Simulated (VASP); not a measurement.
# ZrTi (P-6m2) in VASP: single point with PBEsol

Aim: the single point of ZrTi with PBEsol.

Everything below comes from runs of VASP 6.6.1. Logs are shortened: lines on timing, memory, paths and dates and some standing lists are left out, and cuts for length are marked.

## Step 1: The cell of the first run

It takes space group P-6m2 (No. 187, hexagonal). Conventional cell: a = 3.109 Å, b = 3.109 Å, c = 4.920 Å, α = 90.00°, β = 90.00°, γ = 120.00°. Zr (site symmetry -6m2) has 6 Ti at 3.05 Å and 6 Zr at 3.11 Å within 4.0 Å. Ti (site symmetry -6m2) has 6 Zr at 3.05 Å and 6 Ti at 3.11 Å within 4.0 Å.

## Step 2: Single point, PBEsol

The input, INCAR:

```
SYSTEM = ZrTi
ALGO     = Normal         ! electronic algorithm
EDIFF    = 1E-6           ! SCF threshold, eV
ENCUT    = 500            ! plane-wave cutoff, eV
GGA      = PS             ! functional
GGA_COMPAT= .FALSE.      
ISIF     = 2              ! what is computed and relaxed
ISMEAR   = 0              ! smearing method
LASPH    = .TRUE.         ! aspherical terms in the spheres
LCHARG   = .FALSE.        ! write CHGCAR
LREAL    = .FALSE.        ! projectors in reciprocal space
LWAVE    = .FALSE.        ! write WAVECAR
NBANDS   = 19             ! bands
NELM     = 120            ! most SCF steps
PREC     = Accurate       ! precision mode
SIGMA    = 0.1            ! smearing width, eV
```

The input, KPOINTS:

```
k-points
0
G
  8 8 4
  0 0 0
```

The input, POSCAR:

```
ZrTi
1.0
    3.1089941900      0.0000000000      0.0000000000
   -1.5544970900      2.6924679500      0.0000000000
    0.0000000000      0.0000000000      4.9204670000
Zr Ti
1 1
Direct
    0.0000000000      0.0000000000      0.0000000000
    0.3333333271      0.6666666691      0.5000000000
```

Potentials or basis: VASP PAW PBE potentials, release 64 (Zr_sv, Ti_sv).

Launch:

```console
$ cat potpaw_PBE.64/Zr_sv/POTCAR potpaw_PBE.64/Ti_sv/POTCAR > POTCAR
$ mpirun -np 1 vasp_std > vasp.out
```

OUTCAR:

```text
SYSTEM = ZrTi
   EDIFF = 1E-6
   ENCUT = 500
   GGA = PS
   ISIF = 2
   ISMEAR = 0
   LASPH = .TRUE.
   LREAL = .FALSE.
   NELM = 120
   PREC = Accurate

 ion  position               nearest neighbor table
   1  0.000  0.000  0.000-   2 3.05   2 3.05   2 3.05   2 3.05   2 3.05   2 3.05
   2  0.333  0.667  0.500-   1 3.05   1 3.05   1 3.05   1 3.05   1 3.05   1 3.05

  LATTYP: Found a hexagonal cell.
 ALAT       =     3.1089941900
 C/A-ratio  =     1.5826555790

  Lattice vectors:

 A1 = (   3.1089941900,   0.0000000000,   0.0000000000)
 A2 = (  -1.5544970900,   2.6924679500,   0.0000000000)
 A3 = (   0.0000000000,   0.0000000000,   4.9204670000)

Analysis of symmetry for initial positions (statically):
=====================================================================
 Subroutine PRICEL returns:
 Original cell was already a primitive cell.

 Routine SETGRP: Setting up the symmetry group for a
 hexagonal supercell.

 Subroutine GETGRP returns: Found 12 space group operations
 (whereof 12 operations were pure point group operations)
 out of a pool of 24 trial point group operations.

The static configuration has the point symmetry D_3h.

Analysis of symmetry for dynamics (positions and initial velocities):
=====================================================================
 Subroutine PRICEL returns:
 Original cell was already a primitive cell.

 Routine SETGRP: Setting up the symmetry group for a
 hexagonal supercell.

 Subroutine GETGRP returns: Found 12 space group operations
 (whereof 12 operations were pure point group operations)
 out of a pool of 24 trial point group operations.

The dynamic configuration has the point symmetry D_3h.

 Subroutine INISYM returns: Found 12 space group operations
 (whereof 12 operations are pure point group operations),
 and found     1 'primitive' translations

----------------------------------------------------------------------------------------

                                     Primitive cell

  volume of cell :      41.1886

  direct lattice vectors                    reciprocal lattice vectors
     3.108994190  0.000000000  0.000000000     0.321647433  0.185703231  0.000000000
    -1.554497090  2.692467950  0.000000000     0.000000000  0.371406464  0.000000000
     0.000000000  0.000000000  4.920467000     0.000000000  0.000000000  0.203232742

  length of vectors
     3.108994190  3.108994189  4.920467000     0.371406464  0.371406464  0.203232742

  position of ions in fractional coordinates (direct lattice)
     0.000000000  0.000000000  0.000000000
[... 77 lines left out ...]
   NELM   =    120;   NELMIN=  2; NELMDL= -5     # of ELM steps
   EDIFF  = 0.1E-05   stopping-criterion for ELM
   LREAL  =      F    real-space projection
   EDIFFG = 0.1E-04   stopping-criterion for IOM
   NSW    =      0    number of steps for IOM
   IBRION =     -1    ionic relax: 0-MD 1-quasi-New 2-CG
   NFREE  =      0    steps in history (QN), initial steepest desc. (CG)
   ISIF   =      2    stress and relaxation
   ISYM   =      2    0-nonsym 1-usesym 2-fastsym
   POTIM  = 0.5000    time-step for ionic-motion
   TEBEG  =    0.0;   TEEND  =   0.0 temperature during run
   PSTRESS=    0.0 pullay stress
   NELECT =      24.0000    total number of electrons
   NUPDOWN=      -1.0000    fix difference up-down
   EMIN   =  10.00;   EMAX   =-10.00  energy-range for DOS
   EFERMI =   0.00;   METHOD = LEGACY
   ISMEAR =     0;   SIGMA  =   0.10  broadening in eV -4-tet -1-fermi 0-gaus
   EFERMI_NEDOS =   21; number of points for ismear=-14 and -15
   IALGO  =     38    algorithm
   IMIX   =      4    mixing-type and parameters
     AMIX     =   0.40;   BMIX     =  1.00
     AMIX_MAG =   1.60;   BMIX_MAG =  1.00
  volume/ion in A,a.u.               =      20.59       138.98
  Fermi-wavevector in a.u.,A,eV,Ry     =   1.367371  2.583956 25.438855  1.869703
  Thomas-Fermi vector in A             =   2.493429
   LORBIT       =      0    0 simple, 1 ext, 2 COOP (PROOUT), +10 PAW based schemes
   GGA     = PS    functional components
   LHFCALC =     F    Hartree Fock is set to
   AEXX    =    0.0000 exact exchange contribution
   IVDW    =     0    specifies the selected vdW correction
   LEPSILON=     F    determine dielectric tensor
   LRPA    =     F    only Hartree local field effects (RPA)
 non-spin polarized calculation
 Gauss-broadening in eV      SIGMA  =   0.10
  energy-cutoff  :      500.00
  volume of cell :       41.19
 maximum number of plane-waves:      1085
 NGX is ok and might be reduce to    24
   NGX = 11   NGY = 11   NGZ = 17

 number of electron      24.0000003 magnetization

 Free energy of the ion-electron system (eV)
  ---------------------------------------------------
  ext. energy  EPLUGINS =         0.00000000
  ---------------------------------------------------
  free energy    TOTEN  =       -17.25588557 eV

  energy without entropy =      -17.24515433  energy(sigma->0) =      -17.25051995

 E-fermi :   8.4576     XC(G=0): -11.3212

 val. band max:        8.4504967253   @ k =   0.0000   0.0000   0.5000
 cond. band min:       8.4921576437   @ k =   0.3750   0.2500   0.0000
 fundamental gap:      0.0416609184
 Fermi energy:         8.4576273213

 k-point     1 :       0.0000    0.0000    0.0000
  band No.  band energies     occupation
      1     -48.3783      2.00000
      2     -40.0462      2.00000
      3     -24.7816      2.00000
      4     -24.5436      2.00000
      5     -24.5436      2.00000
      6     -18.1531      2.00000
[... 505 lines left out ...]
      6     -18.4313      2.00000
[... 11 lines left out ...]
     18      12.1352      0.00000
     19      12.5495      0.00000

 [... further k-points ...]

------------------------ aborting loop because EDIFF is reached ----------------------------------------

  FORCE on cell =-STRESS in cart. coord.  units (eV):
  Direction    XX          YY          ZZ          XY          YZ          ZX
  --------------------------------------------------------------------------------------
  -------------------------------------------------------------------------------------
  Total       -1.0956202     -1.0956202     -1.1775385     -0.0000000     -0.0000000      0.0000000
  in kB      -42.6180756    -42.6180756    -45.8045806     -0.0000001     -0.0000000      0.0000000
  external PRESSURE =     -43.6802439 kB  Pullay stress =       0.0000000 kB

 VOLUME and BASIS-vectors are now :
 -----------------------------------------------------------------------------
  energy-cutoff  :      500.00
  volume of cell :       41.19
      direct lattice vectors                 reciprocal lattice vectors
     3.108994190  0.000000000  0.000000000     0.321647433  0.185703231  0.000000000
    -1.554497090  2.692467950  0.000000000     0.000000000  0.371406464  0.000000000
     0.000000000  0.000000000  4.920467000     0.000000000  0.000000000  0.203232742

 POSITION                                       TOTAL-FORCE (eV/Angst)
 -----------------------------------------------------------------------------------
      0.00000      0.00000      0.00000         0.000000      0.000000      0.000000
     -0.00000      1.79498      2.46023        -0.000000      0.000000      0.000000
 -----------------------------------------------------------------------------------
    total drift:                                0.000045     -0.000013      0.000000

  FREE ENERGIE OF THE ION-ELECTRON SYSTEM (eV)
  ---------------------------------------------------
  free  energy   TOTEN  =       -17.2558855734 eV

  energy  without entropy=      -17.2451543302  energy(sigma->0) =      -17.25051995
```

stdout:

```text
POSCAR found type information on POSCAR ZrTi
 POSCAR found :  2 types and       2 ions
 scaLAPACK will be used
 -----------------------------------------------------------------------------
|                                                                             |
|                                                                             |
|     You enforced a specific xc type in the INCAR file but a different       |
|     I HOPE YOU KNOW WHAT YOU ARE DOING!                                     |
|                                                                             |
 -----------------------------------------------------------------------------

 LDA part: xc-table for (Slater+PW92), standard interpolation
 POSCAR, INCAR and KPOINTS ok, starting setup
 FFT: planning ... GRIDC
 FFT: planning ... GRID_SOFT
 FFT: planning ... GRID
 WAVECAR not read
 entering main loop
```

It took 24 s on 1 thread of Intel Xeon Platinum 8259CL at 2.50GHz (Skylake/Cascade Lake), shared host; peak memory 0.16 GiB.

Results:

* Free energy: -17.2559 eV
* Pressure: -4.4 GPa
* Band gap on the k mesh: zero (bands 12 and 13 overlap by 0.98 eV)

Caveat: the cell stands under tension; the PAW data sets were made with another functional, which shifts forces and pressure a little.
